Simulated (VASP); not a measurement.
Here is a VASP 6.6.1 calculation.

File INCAR:

```
SYSTEM = ScZn
PREC     = Accurate       ! precision mode
ENCUT    = 520            ! plane-wave cutoff, eV
EDIFF    = 1E-8           ! SCF threshold, eV
ISMEAR   = -1             ! smearing method
SIGMA    = 0.03           ! smearing width, eV
LREAL    = .False.        ! projectors in reciprocal space
LASPH    = .True.         ! aspherical terms in the spheres
NELM     = 60             ! most SCF steps
ALGO     = Normal         ! electronic algorithm
ISIF     = 2              ! what is computed and relaxed
LWAVE    = .False.        ! write WAVECAR
LCHARG   = .False.        ! write CHGCAR
GGA      = PS             ! functional
LEFG     = .True.       
NBANDS   = 18             ! bands
```

The input KPOINTS:

```
Automatic mesh
0
Gamma
  10 10 10
  0 0 0
```

Contents of POSCAR:

```
ScZn
1.0
    3.3611296499      0.0000000000      0.0000000000
    0.0000000000      3.3611296499      0.0000000000
    0.0000000000      0.0000000000      3.3611296499
Sc Zn
1 1
Direct
    0.0000000000      0.0000000000      0.0000000000
    0.5000000000      0.5000000000      0.5000000000
```

Potentials or basis: VASP PAW PBE potentials, release 64 (Sc_sv, Zn).

Launch:

```sh
$ cat potpaw_PBE.64/Sc_sv/POTCAR potpaw_PBE.64/Zn/POTCAR > POTCAR
$ mpirun -np 1 vasp_std > vasp.out
```

(1) What does it give for the pressure?

(2) What does it give for the band gap on the k mesh?

## Answers

(1) -3.8 GPa.

(2) zero (an odd number of electrons rules out a gap without spin polarisation).

Caveat: the cell stands under tension; the PAW data sets were made with another functional, which shifts forces and pressure a little.

The VASP run behind this (2 atoms in its input) took 71 s on one MPI rank of Intel Xeon 8259CL. The host was shared with other jobs.
